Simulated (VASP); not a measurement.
# Al3Ga (Pm-3m) in VASP: single point with r2SCAN

Aim: the single point of Al3Ga with r2SCAN.

Everything below comes from runs of VASP 6.6.1. Logs are shortened: lines on timing, memory, paths and dates and some standing lists are left out, and cuts for length are marked.

## 1. The cell of the first run

It takes space group Pm-3m (No. 221, cubic). Conventional cell: a = 4.003 Å, b = 4.003 Å, c = 4.003 Å, α = 90.00°, β = 90.00°, γ = 90.00°. Within 3.7 Å of Al (site symmetry 4/mmm) lie 8 Al at 2.83 Å and 4 Ga at 2.83 Å. Ga (site symmetry m-3m) has 12 Al at 2.83 Å within 3.7 Å.

## 2. Single point, r2SCAN

POSCAR

```
Al3Ga
1.0
    4.0027920000      0.0000000000      0.0000000000
    0.0000000000      4.0027920000      0.0000000000
    0.0000000000      0.0000000000      4.0027920000
Al Ga
3 1
Direct
    0.5000000000      0.5000000000      0.0000000000
    0.0000000000      0.5000000000      0.5000000000
    0.5000000000      0.0000000000      0.5000000000
    0.0000000000      0.0000000000      0.0000000000
```

INCAR.step1

```
SYSTEM = Al3Ga
PREC = Accurate ; ENCUT = 550
ISMEAR = -1 ; SIGMA = 0.1
LREAL = .FALSE. ; LASPH = .TRUE.
NELM = 120 ; NBANDS = 19
GGA = PE ; ALGO = Normal
EDIFF = 1E-5 ; LWAVE = .TRUE.
LCHARG = .FALSE. ; GGA_COMPAT = .FALSE.
```

INCAR.step2

```
SYSTEM = Al3Ga
PREC = Accurate ; ENCUT = 550
EDIFF = 1E-6 ; ISMEAR = -1
SIGMA = 0.1 ; LREAL = .FALSE.
LASPH = .TRUE. ; NELM = 120
ALGO = Normal ; ISIF = 2
LWAVE = .FALSE. ; LCHARG = .FALSE.
METAGGA = R2SCAN ; LMIXTAU = .TRUE.
NBANDS = 19 ; ISTART = 1
GGA_COMPAT = .FALSE.
```

KPOINTS

```
regular mesh
0
G
  7 7 7
  0 0 0
```

Potentials or basis: VASP PAW PBE potentials, release 64 (Al, Ga_d).

The run is started by

```sh
$ cat potpaw_PBE.64/Al/POTCAR potpaw_PBE.64/Ga_d/POTCAR > POTCAR
$ cp INCAR.step1 INCAR
$ mpirun -np 1 vasp_std > vasp.out
$ cp INCAR.step2 INCAR
$ mpirun -np 1 vasp_std > vasp.out
```

OUTCAR:

```text
SYSTEM = Al3Ga
   PREC = Accurate
   ENCUT = 550
   EDIFF = 1E-6
   ISMEAR = -1
   LREAL = .FALSE.
   LASPH = .TRUE.
   NELM = 120
   ISIF = 2
   METAGGA = R2SCAN
   ISTART = 1

 ion  position               nearest neighbor table
   1  0.500  0.500  0.000-   2 2.83   3 2.83   4 2.83   2 2.83   3 2.83   3 2.83   4 2.83   3 2.83
                             2 2.83   4 2.83   2 2.83   4 2.83
   2  0.000  0.500  0.500-   1 2.83   3 2.83   4 2.83   1 2.83   4 2.83   3 2.83   4 2.83   4 2.83
                             1 2.83   3 2.83   1 2.83   3 2.83
   3  0.500  0.000  0.500-   1 2.83   2 2.83   4 2.83   1 2.83   4 2.83   1 2.83   2 2.83   1 2.83
                             2 2.83   4 2.83   4 2.83   2 2.83
   4  0.000  0.000  0.000-   1 2.83   2 2.83   3 2.83   2 2.83   3 2.83   1 2.83   2 2.83   2 2.83
                             1 2.83   3 2.83   3 2.83   1 2.83

  LATTYP: Found a simple cubic cell.
 ALAT       =     4.0027920000

  Lattice vectors:

 A1 = (   4.0027920000,   0.0000000000,   0.0000000000)
 A2 = (   0.0000000000,   4.0027920000,   0.0000000000)
 A3 = (   0.0000000000,   0.0000000000,   4.0027920000)

Analysis of symmetry for initial positions (statically):
=====================================================================
 Subroutine PRICEL returns:
 Original cell was already a primitive cell.

 Routine SETGRP: Setting up the symmetry group for a
 simple cubic supercell.

 Subroutine GETGRP returns: Found 48 space group operations
 (whereof 48 operations were pure point group operations)
 out of a pool of 48 trial point group operations.

The static configuration has the point symmetry O_h .

Analysis of symmetry for dynamics (positions and initial velocities):
=====================================================================
 Subroutine PRICEL returns:
 Original cell was already a primitive cell.

 Routine SETGRP: Setting up the symmetry group for a
 simple cubic supercell.

 Subroutine GETGRP returns: Found 48 space group operations
 (whereof 48 operations were pure point group operations)
 out of a pool of 48 trial point group operations.

The dynamic configuration has the point symmetry O_h .

 Subroutine INISYM returns: Found 48 space group operations
 (whereof 48 operations are pure point group operations),
 and found     1 'primitive' translations

----------------------------------------------------------------------------------------

                                     Primitive cell

  volume of cell :      64.1341

  direct lattice vectors                    reciprocal lattice vectors
     4.002792000  0.000000000  0.000000000     0.249825622  0.000000000  0.000000000
     0.000000000  4.002792000  0.000000000     0.000000000  0.249825622  0.000000000
     0.000000000  0.000000000  4.002792000     0.000000000  0.000000000  0.249825622

  length of vectors
     4.002792000  4.002792000  4.002792000     0.249825622  0.249825622  0.249825622

  position of ions in fractional coordinates (direct lattice)
     0.500000000  0.500000000  0.000000000
     0.000000000  0.500000000  0.500000000
     0.500000000  0.000000000  0.500000000
     0.000000000  0.000000000  0.000000000

  ion indices of the primitive-cell ions
   primitive index   ion index
                 1           1
                 2           2
                 3           3
                 4           4

----------------------------------------------------------------------------------------

 KPOINTS: regular mesh

Automatic generation of k-mesh.
 Grid dimensions read from file:
 generate k-points for:    7    7    7

 Generating k-lattice:

  Cartesian coordinates                     Fractional coordinates (reciprocal lattice)
     0.035689375  0.000000000  0.000000000     0.142857143  0.000000000  0.000000000
     0.000000000  0.035689375  0.000000000     0.000000000  0.142857143  0.000000000
     0.000000000  0.000000000  0.035689375     0.000000000  0.000000000  0.142857143

  Length of vectors
     0.035689375  0.035689375  0.035689375

  Shift w.r.t. Gamma in fractional coordinates (k-lattice)
     0.000000000  0.000000000  0.000000000

 Subroutine IBZKPT returns following result:
 ===========================================

 Found     20 irreducible k-points:

 Following reciprocal coordinates:
            Coordinates               Weight
  0.000000  0.000000  0.000000      1.000000
  0.142857  0.000000  0.000000      6.000000
  0.285714  0.000000  0.000000      6.000000
  0.428571  0.000000  0.000000      6.000000
  0.142857  0.142857  0.000000     12.000000
  0.285714  0.142857  0.000000     24.000000
[... 12 lines left out ...]
  0.428571  0.428571  0.285714     24.000000
  0.428571  0.428571  0.428571      8.000000
   k-points           NKPTS =     20   k-points in BZ     NKDIM =     20   number of bands    NBANDS=     19
   number of dos      NEDOS =    301   number of ions     NIONS =      4
   total plane-waves  NPLWV =  32768
   dimension x,y,z NGX =    32 NGY =   32 NGZ =   32
   dimension x,y,z NGXF=    64 NGYF=   64 NGZF=   64
   ions per type =               3   1
   NGX,Y,Z   is equivalent  to a cutoff of  13.29, 13.29, 13.29 a.u.
   NGXF,Y,Z  is equivalent  to a cutoff of  26.58, 26.58, 26.58 a.u.
 SYSTEM =  Al3Ga
   PREC   = accura    normal or accurate (medium, high low for compatibility)
   ISTART =      1    job   : 0-new  1-cont  2-samecut
   ICHARG =      0    charge: 1-file 2-atom 10-const
   ISPIN  =      1    spin polarized calculation?
   LNONCOLLINEAR =      F non collinear calculations
   LSORBIT =      F    spin-orbit coupling
   LASPH  =      T    aspherical Exc in radial PAW
   ENCUT  =  550.0 eV  40.42 Ry    6.36 a.u.   7.65  7.65  7.65*2*pi/ulx,y,z
   NELM   =    120;   NELMIN=  2; NELMDL=  0     # of ELM steps
   EDIFF  = 0.1E-05   stopping-criterion for ELM
   LREAL  =      F    real-space projection
   EDIFFG = 0.1E-04   stopping-criterion for IOM
   NSW    =      0    number of steps for IOM
   IBRION =     -1    ionic relax: 0-MD 1-quasi-New 2-CG
   NFREE  =      0    steps in history (QN), initial steepest desc. (CG)
   ISIF   =      2    stress and relaxation
   ISYM   =      2    0-nonsym 1-usesym 2-fastsym
   POTIM  = 0.5000    time-step for ionic-motion
   TEBEG  =    0.0;   TEEND  =   0.0 temperature during run
   PSTRESS=    0.0 pullay stress
   NELECT =      22.0000    total number of electrons
   NUPDOWN=      -1.0000    fix difference up-down
   EMIN   =  10.00;   EMAX   =-10.00  energy-range for DOS
   EFERMI =   0.00;   METHOD = LEGACY
   ISMEAR =    -1;   SIGMA  =   0.10  broadening in eV -4-tet -1-fermi 0-gaus
   EFERMI_NEDOS =   21; number of points for ismear=-14 and -15
   IALGO  =     38    algorithm
   IMIX   =      4    mixing-type and parameters
     AMIX     =   0.40;   BMIX     =  1.00
     AMIX_MAG =   1.60;   BMIX_MAG =  1.00
  volume/ion in A,a.u.               =      16.03       108.20
  Fermi-wavevector in a.u.,A,eV,Ry     =   1.146004  2.165633 17.868866  1.313325
  Thomas-Fermi vector in A             =   2.282690
   LORBIT       =      0    0 simple, 1 ext, 2 COOP (PROOUT), +10 PAW based schemes
   METAGGA = R2SCAN    functional components
   LHFCALC =     F    Hartree Fock is set to
   AEXX    =    0.0000 exact exchange contribution
   IVDW    =     0    specifies the selected vdW correction
   LEPSILON=     F    determine dielectric tensor
   LRPA    =     F    only Hartree local field effects (RPA)
 non-spin polarized calculation
  energy-cutoff  :      550.00
  volume of cell :       64.13
 maximum number of plane-waves:      1891
 NGX is ok and might be reduce to    32
   NGX = 15   NGY = 15   NGZ = 15

 number of electron      22.0000005 magnetization

 Free energy of the ion-electron system (eV)
  ---------------------------------------------------
  ext. energy  EPLUGINS =         0.00000000
  ---------------------------------------------------
  free energy    TOTEN  =       -31.45894176 eV

  energy without entropy =      -31.40302645  energy(sigma->0) =      -31.43098410

 E-fermi :   8.1060     XC(G=0): -11.5672

 val. band max:        8.0828980355   @ k =   0.4286   0.1429   0.0000
 cond. band min:       8.1292423394   @ k =   0.2857   0.1429   0.1429
 fundamental gap:      0.0463443039
 Fermi energy:         8.1059937499

 k-point     1 :       0.0000    0.0000    0.0000
  band No.  band energies     occupation
      1      -7.4557      2.00000
      2      -7.4557      2.00000
      3      -7.4281      2.00000
      4      -7.4281      2.00000
      5      -7.4281      2.00000
      6      -4.3280      2.00000
[... 11 lines left out ...]
     18      14.1743      0.00000
     19      14.2546      0.00000

 k-point     2 :       0.1429    0.0000    0.0000
  band No.  band energies     occupation
      1      -7.4549      2.00000
      2      -7.4494      2.00000
      3      -7.4309      2.00000
      4      -7.4309      2.00000
      5      -7.4278      2.00000
      6      -4.1267      2.00000
[... 11 lines left out ...]
     18      14.2565      0.00000
     19      14.4345      0.00000

 k-point     3 :       0.2857    0.0000    0.0000
  band No.  band energies     occupation
      1      -7.4530      2.00000
      2      -7.4373      2.00000
      3      -7.4373      2.00000
      4      -7.4354      2.00000
      5      -7.4271      2.00000
      6      -3.5241      2.00000
[... 11 lines left out ...]
     18      14.8028      0.00000
     19      14.9602      0.00000

 k-point     4 :       0.4286    0.0000    0.0000
  band No.  band energies     occupation
      1      -7.4515      2.00000
      2      -7.4423      2.00000
      3      -7.4423      2.00000
      4      -7.4265      2.00000
      5      -7.4246      2.00000
      6      -2.5404      2.00000
[... 319 lines left out ...]
     18      16.8327      0.00000
     19      17.1899      0.00000

 k-point    19 :       0.4286    0.4286    0.2857
  band No.  band energies     occupation
      1      -7.4659      2.00000
      2      -7.4554      2.00000
      3      -7.4551      2.00000
      4      -7.4126      2.00000
      5      -7.3996      2.00000
      6      -0.0091      2.00000
[... 11 lines left out ...]
     18      17.6796      0.00000
     19      17.6855      0.00000

 k-point    20 :       0.4286    0.4286    0.4286
  band No.  band energies     occupation
      1      -7.4641      2.00000
      2      -7.4634      2.00000
      3      -7.4634      2.00000
      4      -7.3994      2.00000
      5      -7.3994      2.00000
      6       0.9220      2.00000
[... 11 lines left out ...]
     18      19.1404      0.00000
     19      19.1404      0.00000

------------------------ aborting loop because EDIFF is reached ----------------------------------------

  FORCE on cell =-STRESS in cart. coord.  units (eV):
  Direction    XX          YY          ZZ          XY          YZ          ZX
  --------------------------------------------------------------------------------------
  -------------------------------------------------------------------------------------
  Total        0.1867038      0.1867038      0.1867038     -0.0000000     -0.0000000      0.0000000
  in kB        4.6641744      4.6641744      4.6641744     -0.0000000     -0.0000000      0.0000000
  external PRESSURE =       4.6641744 kB  Pullay stress =       0.0000000 kB

 VOLUME and BASIS-vectors are now :
 -----------------------------------------------------------------------------
  energy-cutoff  :      550.00
  volume of cell :       64.13
      direct lattice vectors                 reciprocal lattice vectors
     4.002792000  0.000000000  0.000000000     0.249825622  0.000000000  0.000000000
     0.000000000  4.002792000  0.000000000     0.000000000  0.249825622  0.000000000
     0.000000000  0.000000000  4.002792000     0.000000000  0.000000000  0.249825622

 POSITION                                       TOTAL-FORCE (eV/Angst)
 -----------------------------------------------------------------------------------
      2.00140      2.00140      0.00000         0.000000      0.000000      0.000000
      0.00000      2.00140      2.00140         0.000000      0.000000      0.000000
      2.00140      0.00000      2.00140         0.000000      0.000000      0.000000
      0.00000      0.00000      0.00000         0.000000      0.000000      0.000000
 -----------------------------------------------------------------------------------
    total drift:                               -0.000000      0.000000      0.000000

  FREE ENERGIE OF THE ION-ELECTRON SYSTEM (eV)
  ---------------------------------------------------
  free  energy   TOTEN  =       -31.4589417563 eV

  energy  without entropy=      -31.4030264452  energy(sigma->0) =      -31.43098410
```

Run time: 39 s. Hardware: 1 thread of Intel Xeon 8481C, shared host; peak memory 0.19 GiB.

What came out:

```yaml
Free_energy: -31.4589 eV
Pressure: 0.5 GPa
Band_gap_on_the_k_mesh: zero (bands 11 and 12 overlap by 5.02 eV)
```

Caveat: the PAW data sets were made with another functional, which shifts forces and pressure a little.

The gap in the log of VASP goes by the Fermi energy; the results here count the filled bands.